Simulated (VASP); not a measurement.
## A slab model of a few sheets of TiTe2

Aim: model a few sheets of TiTe2 by a slab and find how far its highest filled level lies below the vacuum.

Program: VASP 6.6.1. Level of theory: LDA, no spin polarisation; plane waves and PAW (Te, Ti). Results are calculated unless marked as measured.

## 1. Starting point

The cell holds 6 atoms: 4 Te and 2 Ti. Its edges and angles: a = 3.777 Å, b = 3.777 Å, c = 24.913 Å, α = 90.0°, β = 90.0°, γ = 120.0°. It derives from TiTe2. a few sheets cut from a layered arrangement of the crystal. Vacuum lies along c.

## 2. Surface relaxation

All atoms relax at the fixed cell.

INCAR

```
SYSTEM = TiTe2
PREC = Normal
ENCUT = 300
EDIFF = 1E-05
NELM = 120
ISMEAR = 0
SIGMA = 0.05
LREAL = .FALSE.
ALGO = Fast
GGA = CA
NBANDS = 22
LASPH = .TRUE.
LORBIT = 11
LWAVE = .FALSE.
LCHARG = .FALSE.
KPAR = 2
IBRION = 2
NSW = 40
ISIF = 2
EDIFFG = -0.03
POTIM = 0.4
MAXMIX = 40
IDIPOL = 3
LDIPOL = .TRUE.
DIPOL = 0.5 0.5 0.5
```

POSCAR

```
TiTe2
1.0
    3.7770000000      0.0000000000      0.0000000000
   -1.8885000000      3.2709779500      0.0000000000
    0.0000000000      0.0000000000     24.9133488000
Te Ti
4 2
Direct
    0.6666666670      0.3333333330      0.6989565690
    0.3333333330      0.6666666670      0.5618674600
    0.6666666670      0.3333333330      0.4381325400
    0.3333333330      0.6666666670      0.3010434310
    0.0000000000      0.0000000000      0.6304120140
    0.0000000000      0.0000000000      0.3695879860
```

KPOINTS

```
Automatic mesh
0
Gamma
9 9 1
0 0 0
```

The projector-augmented-wave data sets are Te and Ti (LDA family, release 64).

Run with:

```console
$ mpirun -np 2 vasp_std
```

Output:

```text
[banner, memory and clock lines left out]
running    2 mpi-ranks, on    1 nodes
 distrk:  each k-point on    1 cores,    2 groups
 distr:  one band on    1 cores,    1 groups

 POSCAR found type information on POSCAR TeTi
 POSCAR found :  2 types and       6 ions
 LDA part: xc-table for (Slater(with rela. corr.)+CA(PZ))
 , standard interpolation
 POSCAR, INCAR and KPOINTS ok, starting setup
 FFT: planning ... GRIDC
 FFT: planning ... GRID_SOFT
 FFT: planning ... GRID
 WAVECAR not read
 entering main loop
       N       E                     dE             d eps       ncg     rms          rms(c)
DAV:   1     0.175885753928E+03    0.17589E+03   -0.76649E+03   528   0.720E+02
DAV:   2    -0.171044438557E+02   -0.19299E+03   -0.18625E+03   722   0.191E+02
DAV:   3    -0.398004527643E+02   -0.22696E+02   -0.21857E+02   686   0.691E+01
DAV:   4    -0.408971121478E+02   -0.10967E+01   -0.10844E+01   780   0.165E+01
DAV:   5    -0.409247022501E+02   -0.27590E-01   -0.27512E-01   730   0.287E+00    0.191E+01
RMM:   6    -0.401197503318E+02    0.80495E+00   -0.65668E+01   575   0.426E+01    0.127E+01
RMM:   7    -0.370612230530E+02    0.30585E+01   -0.29948E+01   546   0.351E+01    0.109E+01
RMM:   8    -0.366879504120E+02    0.37327E+00   -0.73840E+00   535   0.136E+01    0.459E+00
RMM:   9    -0.361892370646E+02    0.49871E+00   -0.10915E+00   551   0.490E+00    0.185E+00
RMM:  10    -0.361409721195E+02    0.48265E-01   -0.74183E-01   580   0.359E+00    0.526E-01
RMM:  11    -0.361434925844E+02   -0.25205E-02   -0.83996E-02   580   0.117E+00    0.391E-01
RMM:  12    -0.361409398169E+02    0.25528E-02   -0.20662E-02   530   0.608E-01    0.241E-01
RMM:  13    -0.361412779157E+02   -0.33810E-03   -0.44315E-03   563   0.388E-01    0.909E-02
RMM:  14    -0.361414126969E+02   -0.13478E-03   -0.11401E-03   588   0.162E-01    0.489E-02
RMM:  15    -0.361415345356E+02   -0.12184E-03   -0.33384E-04   568   0.855E-02    0.294E-02
RMM:  16    -0.361416593143E+02   -0.12478E-03   -0.13690E-04   522   0.539E-02    0.247E-02
RMM:  17    -0.361416812728E+02   -0.21959E-04   -0.23100E-05   367   0.271E-02    0.150E-02
RMM:  18    -0.361417596462E+02   -0.78373E-04   -0.74925E-05   473   0.357E-02    0.138E-02
RMM:  19    -0.361417879581E+02   -0.28312E-04   -0.19795E-05   369   0.189E-02    0.124E-02
RMM:  20    -0.361418086167E+02   -0.20659E-04   -0.40376E-06   340   0.939E-03    0.998E-03
RMM:  21    -0.361418271898E+02   -0.18573E-04   -0.62638E-06   332   0.111E-02    0.163E-03
RMM:  22    -0.361418484925E+02   -0.21303E-04   -0.14873E-05   332   0.123E-02    0.992E-03
RMM:  23    -0.361418479064E+02    0.58601E-06   -0.15821E-06   277   0.796E-03
   1 F= -.36141848E+02 E0= -.36138933E+02  d E =-.361418E+02
 curvature:   0.00 expect dE= 0.000E+00 dE for cont linesearch  0.000E+00
 trial: gam= 0.00000 g(F)=  0.178E-01 g(S)=  0.000E+00 ort = 0.000E+00 (trialstep = 0.100E+01)
 search vector abs. value=  0.178E-01
 bond charge predicted
       N       E                     dE             d eps       ncg     rms          rms(c)
DAV:   1    -0.361554779399E+02   -0.13629E-01   -0.37519E-01   564   0.276E+00    0.293E-01
RMM:   2    -0.361563128890E+02   -0.83495E-03   -0.16727E-02   530   0.804E-01    0.328E-01
RMM:   3    -0.361588574592E+02   -0.25446E-02   -0.12954E-02   572   0.521E-01    0.310E-01
RMM:   4    -0.361575262009E+02    0.13313E-02   -0.17689E-03   536   0.297E-01    0.212E-01
RMM:   5    -0.361567115420E+02    0.81466E-03   -0.62936E-03   590   0.316E-01    0.575E-02
RMM:   6    -0.361567602469E+02   -0.48705E-04   -0.49726E-04   563   0.103E-01    0.927E-02
RMM:   7    -0.361568016443E+02   -0.41397E-04   -0.22373E-04   579   0.588E-02    0.986E-02
RMM:   8    -0.361567860029E+02    0.15641E-04   -0.15114E-05   345   0.203E-02    0.901E-02
RMM:   9    -0.361568098929E+02   -0.23890E-04   -0.86625E-04   746   0.973E-02    0.731E-02
RMM:  10    -0.361567898581E+02    0.20035E-04   -0.14787E-05   341   0.176E-02    0.558E-02
RMM:  11    -0.361567676521E+02    0.22206E-04   -0.24886E-05   352   0.182E-02    0.363E-02
RMM:  12    -0.361567575704E+02    0.10082E-04   -0.42918E-05   406   0.217E-02    0.150E-02
RMM:  13    -0.361567569111E+02    0.65934E-06   -0.12130E-05   278   0.157E-02
   2 F= -.36156757E+02 E0= -.36153899E+02  d E =-.149090E-01
[... from here on, the cycles between the ionic steps are left out ...]
   3 F= -.36169210E+02 E0= -.36166519E+02  d E =-.273625E-01
   4 F= -.36170608E+02 E0= -.36167925E+02  d E =-.139741E-02
   5 F= -.36171337E+02 E0= -.36168671E+02  d E =-.212636E-02
   6 F= -.36172553E+02 E0= -.36169911E+02  d E =-.121593E-02
   7 F= -.36176135E+02 E0= -.36173573E+02  d E =-.479854E-02
   8 F= -.36182491E+02 E0= -.36180076E+02  d E =-.111545E-01
   9 F= -.36191507E+02 E0= -.36189368E+02  d E =-.201707E-01
  10 F= -.36185192E+02 E0= -.36183047E+02  d E =-.138548E-01
  11 F= -.36193695E+02 E0= -.36191651E+02  d E =-.223579E-01
  12 F= -.36193820E+02 E0= -.36191798E+02  d E =-.224832E-01
  13 F= -.36191562E+02 E0= -.36189566E+02  d E =0.225774E-02
 trial-energy change:    0.002258  1 .order    0.002282   -0.001834    0.006399
 step:   1.7871(harm=  1.7871)  dis= 0.00278  next Energy=   -36.194024 (dE=-0.204E-03)
 bond charge predicted
       N       E                     dE             d eps       ncg     rms          rms(c)
DAV:   1    -0.361938239464E+02   -0.22629E-02   -0.22984E-01   528   0.230E+00    0.217E-01
RMM:   2    -0.361938922421E+02   -0.68296E-04   -0.57004E-03   528   0.468E-01    0.954E-02
RMM:   3    -0.361940038849E+02   -0.11164E-03   -0.11067E-03   561   0.169E-01    0.762E-02
RMM:   4    -0.361940219887E+02   -0.18104E-04   -0.20592E-04   575   0.784E-02    0.481E-02
RMM:   5    -0.361940227622E+02   -0.77344E-06   -0.35281E-05   387   0.317E-02
  14 F= -.36194023E+02 E0= -.36192019E+02  d E =-.202805E-03
 curvature:  -0.90 expect dE=-0.832E-05 dE for cont linesearch -0.412E-06
 trial: gam=-0.00568 g(F)=  0.921E-05 g(S)=  0.000E+00 ort = 0.103E-04 (trialstep = 0.678E+01)
 search vector abs. value=  0.910E-05
 reached required accuracy - stopping structural energy minimisation
```

Wall time 43 s (2 MPI ranks of Intel Xeon 6975P-C (Granite Rapids), shared host); peak memory 0.34 GiB.

The logs omit lines about the potential files and the build; timing stands in the text.

Parts of OUTCAR (step 2):

```text
ion  position               nearest neighbor table
   1  0.667  0.333  0.699-   5 2.77   5 2.77   5 2.77
   2  0.333  0.667  0.562-   5 2.77   5 2.77   5 2.77
   3  0.667  0.333  0.438-   6 2.77   6 2.77   6 2.77
   4  0.333  0.667  0.301-   6 2.77   6 2.77   6 2.77
   5  0.000  0.000  0.630-   2 2.77   2 2.77   2 2.77   1 2.77   1 2.77   1 2.77
   6  0.000  0.000  0.370-   3 2.77   3 2.77   3 2.77   4 2.77   4 2.77   4 2.77

  LATTYP: Found a hexagonal cell.
 ALAT       =     3.7770000000
 C/A-ratio  =     6.5960679905

 Subroutine GETGRP returns: Found 12 space group operations
 (whereof 12 operations were pure point group operations)

The static configuration has the point symmetry D_3d.

 Found     12 irreducible k-points:

   k-points           NKPTS =     12   k-points in BZ     NKDIM =     12   number of bands    NBANDS=     22

   dimension x,y,z NGX =    16 NGY =   16 NGZ =  108
   dimension x,y,z NGXF=    32 NGYF=   32 NGZF=  216

   ENCUT  =  300.0 eV  22.05 Ry    4.70 a.u.   5.33  5.33 35.18*2*pi/ulx,y,z

   NELECT =      32.0000    total number of electrons

 k-points in reciprocal lattice and weights: Automatic mesh
   0.00000000  0.00000000  0.00000000       0.012
   0.11111111  0.00000000  0.00000000       0.074
   0.22222222  0.00000000  0.00000000       0.074
   0.33333333  0.00000000  0.00000000       0.074
   0.44444444  0.00000000  0.00000000       0.074
   0.11111111  0.11111111  0.00000000       0.074
   0.22222222  0.11111111  0.00000000       0.148
   0.33333333  0.11111111  0.00000000       0.148
   0.44444444  0.11111111  0.00000000       0.074
   0.22222222  0.22222222  0.00000000       0.074
   0.33333333  0.22222222  0.00000000       0.148
   0.33333333  0.33333333  0.00000000       0.025

 dipolmoment           0.000000      0.000000     -0.000000 electrons x Angstroem

 average (electrostatic) potential at core
       1 -94.3330       2 -94.5430       3 -94.5430       4 -94.3330       5 -30.3982
       6 -30.3982

 E-fermi :   0.2975

 k-point     1 :       0.0000    0.0000    0.0000
  band No.  band energies     occupation
    ...
      8      -1.4315      2.00000
      9      -1.4219      2.00000
     10      -1.3729      2.00000
     11      -1.3729      2.00000
     12       0.0838      2.00000
     13       0.6590      0.00000
     14       0.6590      0.00000
     15       0.6687      0.00000
     16       0.6687      0.00000
     17       0.8325      0.00000
    ...

 k-point     2 :       0.1111    0.0000    0.0000
  band No.  band energies     occupation
    ...
     11      -0.8498      2.00000
     12      -0.2893      2.00000
     13      -0.0765      2.00000
     14       0.1978      1.99518
     15       0.2222      1.96665
     16       0.3285      0.38043
     17       0.7244      0.00000
     18       0.8733      0.00000
     19       1.4481      0.00000
     20       1.4926      0.00000
    ...

 k-point     3 :       0.2222    0.0000    0.0000
  band No.  band energies     occupation
    ...
     12      -1.2902      2.00000
     13      -0.7276      2.00000
     14      -0.2940      2.00000
     15      -0.1237      2.00000
     16       0.0093      2.00000
     17       0.5236      0.00000
     18       0.6686      0.00000
     19       1.5181      0.00000
     20       1.5997      0.00000
     21       1.7714      0.00000
    ...

  Total       -3.4597444     -3.4597444     -0.0322876      0.0000000      0.0000000      0.0000000
  in kB      -18.0093438    -18.0093438     -0.1680695      0.0000000      0.0000000      0.0000000
  external PRESSURE =     -12.0622524 kB  Pullay stress =       0.0000000 kB

  energy-cutoff  :      300.00
  volume of cell :      307.79
      direct lattice vectors                 reciprocal lattice vectors
     3.777000000  0.000000000  0.000000000     0.264760392  0.152859484  0.000000000
    -1.888500000  3.270977950  0.000000000     0.000000000  0.305718967  0.000000000
     0.000000000  0.000000000 24.913348800     0.000000000  0.000000000  0.040139124

 POSITION                                       TOTAL-FORCE (eV/Angst)
 -----------------------------------------------------------------------------------
      1.88850      1.09033     17.22788        -0.000000      0.000000     -0.008379
     -0.00000      2.18065     13.90566        -0.000000     -0.000000      0.006316
      1.88850      1.09033     11.00769         0.000000      0.000000     -0.006316
     -0.00000      2.18065      7.68547         0.000000      0.000000      0.008379
      0.00000      0.00000     15.55380         0.000000      0.000000      0.003033
      0.00000      0.00000      9.35955         0.000000      0.000000     -0.003033
 -----------------------------------------------------------------------------------
    total drift:                                0.000000      0.000000     -0.000000

  FREE ENERGIE OF THE ION-ELECTRON SYSTEM (eV)
  ---------------------------------------------------
  free  energy   TOTEN  =       -36.1940227622 eV

  energy  without entropy=      -36.1900150745  energy(sigma->0) =      -36.19201892

 reached required accuracy - stopping structural energy minimisation

 vacuum level on the upper side and lower side of the slab         5.567         5.567

 total charge
# of ion       s       p       d       tot
------------------------------------------
    1        1.389   2.010   0.036   3.435
    2        1.387   2.013   0.043   3.443
    3        1.387   2.013   0.043   3.443
    4        1.389   2.010   0.036   3.435
    5        0.404   0.603   2.431   3.438
    6        0.404   0.603   2.431   3.438
--------------------------------------------------
tot          6.361   9.252   5.019  20.631

[... 3 further parts left out ...]
```

CONTCAR:

```
TiTe2
   1.00000000000000
     3.7770000000000001    0.0000000000000000    0.0000000000000000
    -1.8885000000000001    3.2709779499999998    0.0000000000000000
     0.0000000000000000    0.0000000000000000   24.9133488000000014
  Te              Ti
     4     2
Direct
     0.6666666670000012    0.3333333329999988    0.6915118156277298
     0.3333333329999988    0.6666666670000012    0.5581610726329704
     0.6666666670000012    0.3333333329999988    0.4418389273670295
     0.3333333329999988    0.6666666670000012    0.3084881843722703
     0.0000000000000000    0.0000000000000000    0.6243157997375974
     0.0000000000000000    0.0000000000000000    0.3756842002624026
```

This run has no spin polarisation, although Ti can carry a moment. The data set Ti keeps the semicore shell frozen, which is cheaper and a little less accurate. The run keeps the 12 symmetry operations of its start, so it cannot find a distortion of lower symmetry.

Relaxation path:

```csv
step,energy less that of the first step (eV),largest force (eV/Å)
1,0.0000,0.3339
2,-0.0149,0.2433
3,-0.0274,0.0949
4,-0.0288,0.0653
5,-0.0295,0.1118
6,-0.0307,0.1103
7,-0.0343,0.1056
8,-0.0406,0.0925
9,-0.0497,0.0632
10,-0.0433,0.1276
11,-0.0518,0.0439
12,-0.0520,0.0407
13,-0.0497,0.1487
14,-0.0522,0.0084
```

The atoms that moved most (Å):

```csv
atom,dx,dy,dz,length
Te1,0.000,0.000,-0.185,0.185
Te4,0.000,0.000,0.185,0.185
Ti5,0.000,0.000,-0.152,0.152
Ti6,0.000,0.000,0.152,0.152
Te3,0.000,0.000,0.092,0.092
Te2,0.000,0.000,-0.092,0.092
```

The relaxed structure:

```
Te Ti
1.0
     3.77700    0.00000    0.00000
    -1.88850    3.27098    0.00000
     0.00000    0.00000   24.91335
Te Ti
4 2
Cartesian
  1.8885 1.0903 17.2279
  0.0000 2.1807 13.9057
  1.8885 1.0903 11.0077
  0.0000 2.1807 7.6855
  0.0000 0.0000 15.5538
  0.0000 0.0000 9.3596
```

This step gave:

* electronic cycles: 125
* electrons: 32
* free energy (TOTEN): -36.19 eV
* energy at zero smearing: -36.19 eV
* Fermi energy: 0.2975 eV
* metallic: yes
* dipole moment: 0, 0, 0 e·Å

The run ended after 14 ionic steps, 0.052 eV below its first step, once the forces on the free atoms met EDIFFG = -0.03.

(Part 1 of 3 ends here.)

[Lines on the potential files, build, host, timing and source positions are cut from VASP's logs without a mark.]

[Logs are printed without paths, hosts, clocks, repeated set-up lines and the standing remarks that a program may print on its own settings, such as how far it seeks lower states.]

[Hosts, paths, dates, database ids (printed as entryN), source tags and the programs' standing remarks are cut or masked in the printed files.]

[Runs that stopped without an error message from VASP are left out.]

[In band tables of VASP the shares of atoms and orbitals are scaled to a sum of 1 inside the atoms' spheres.]
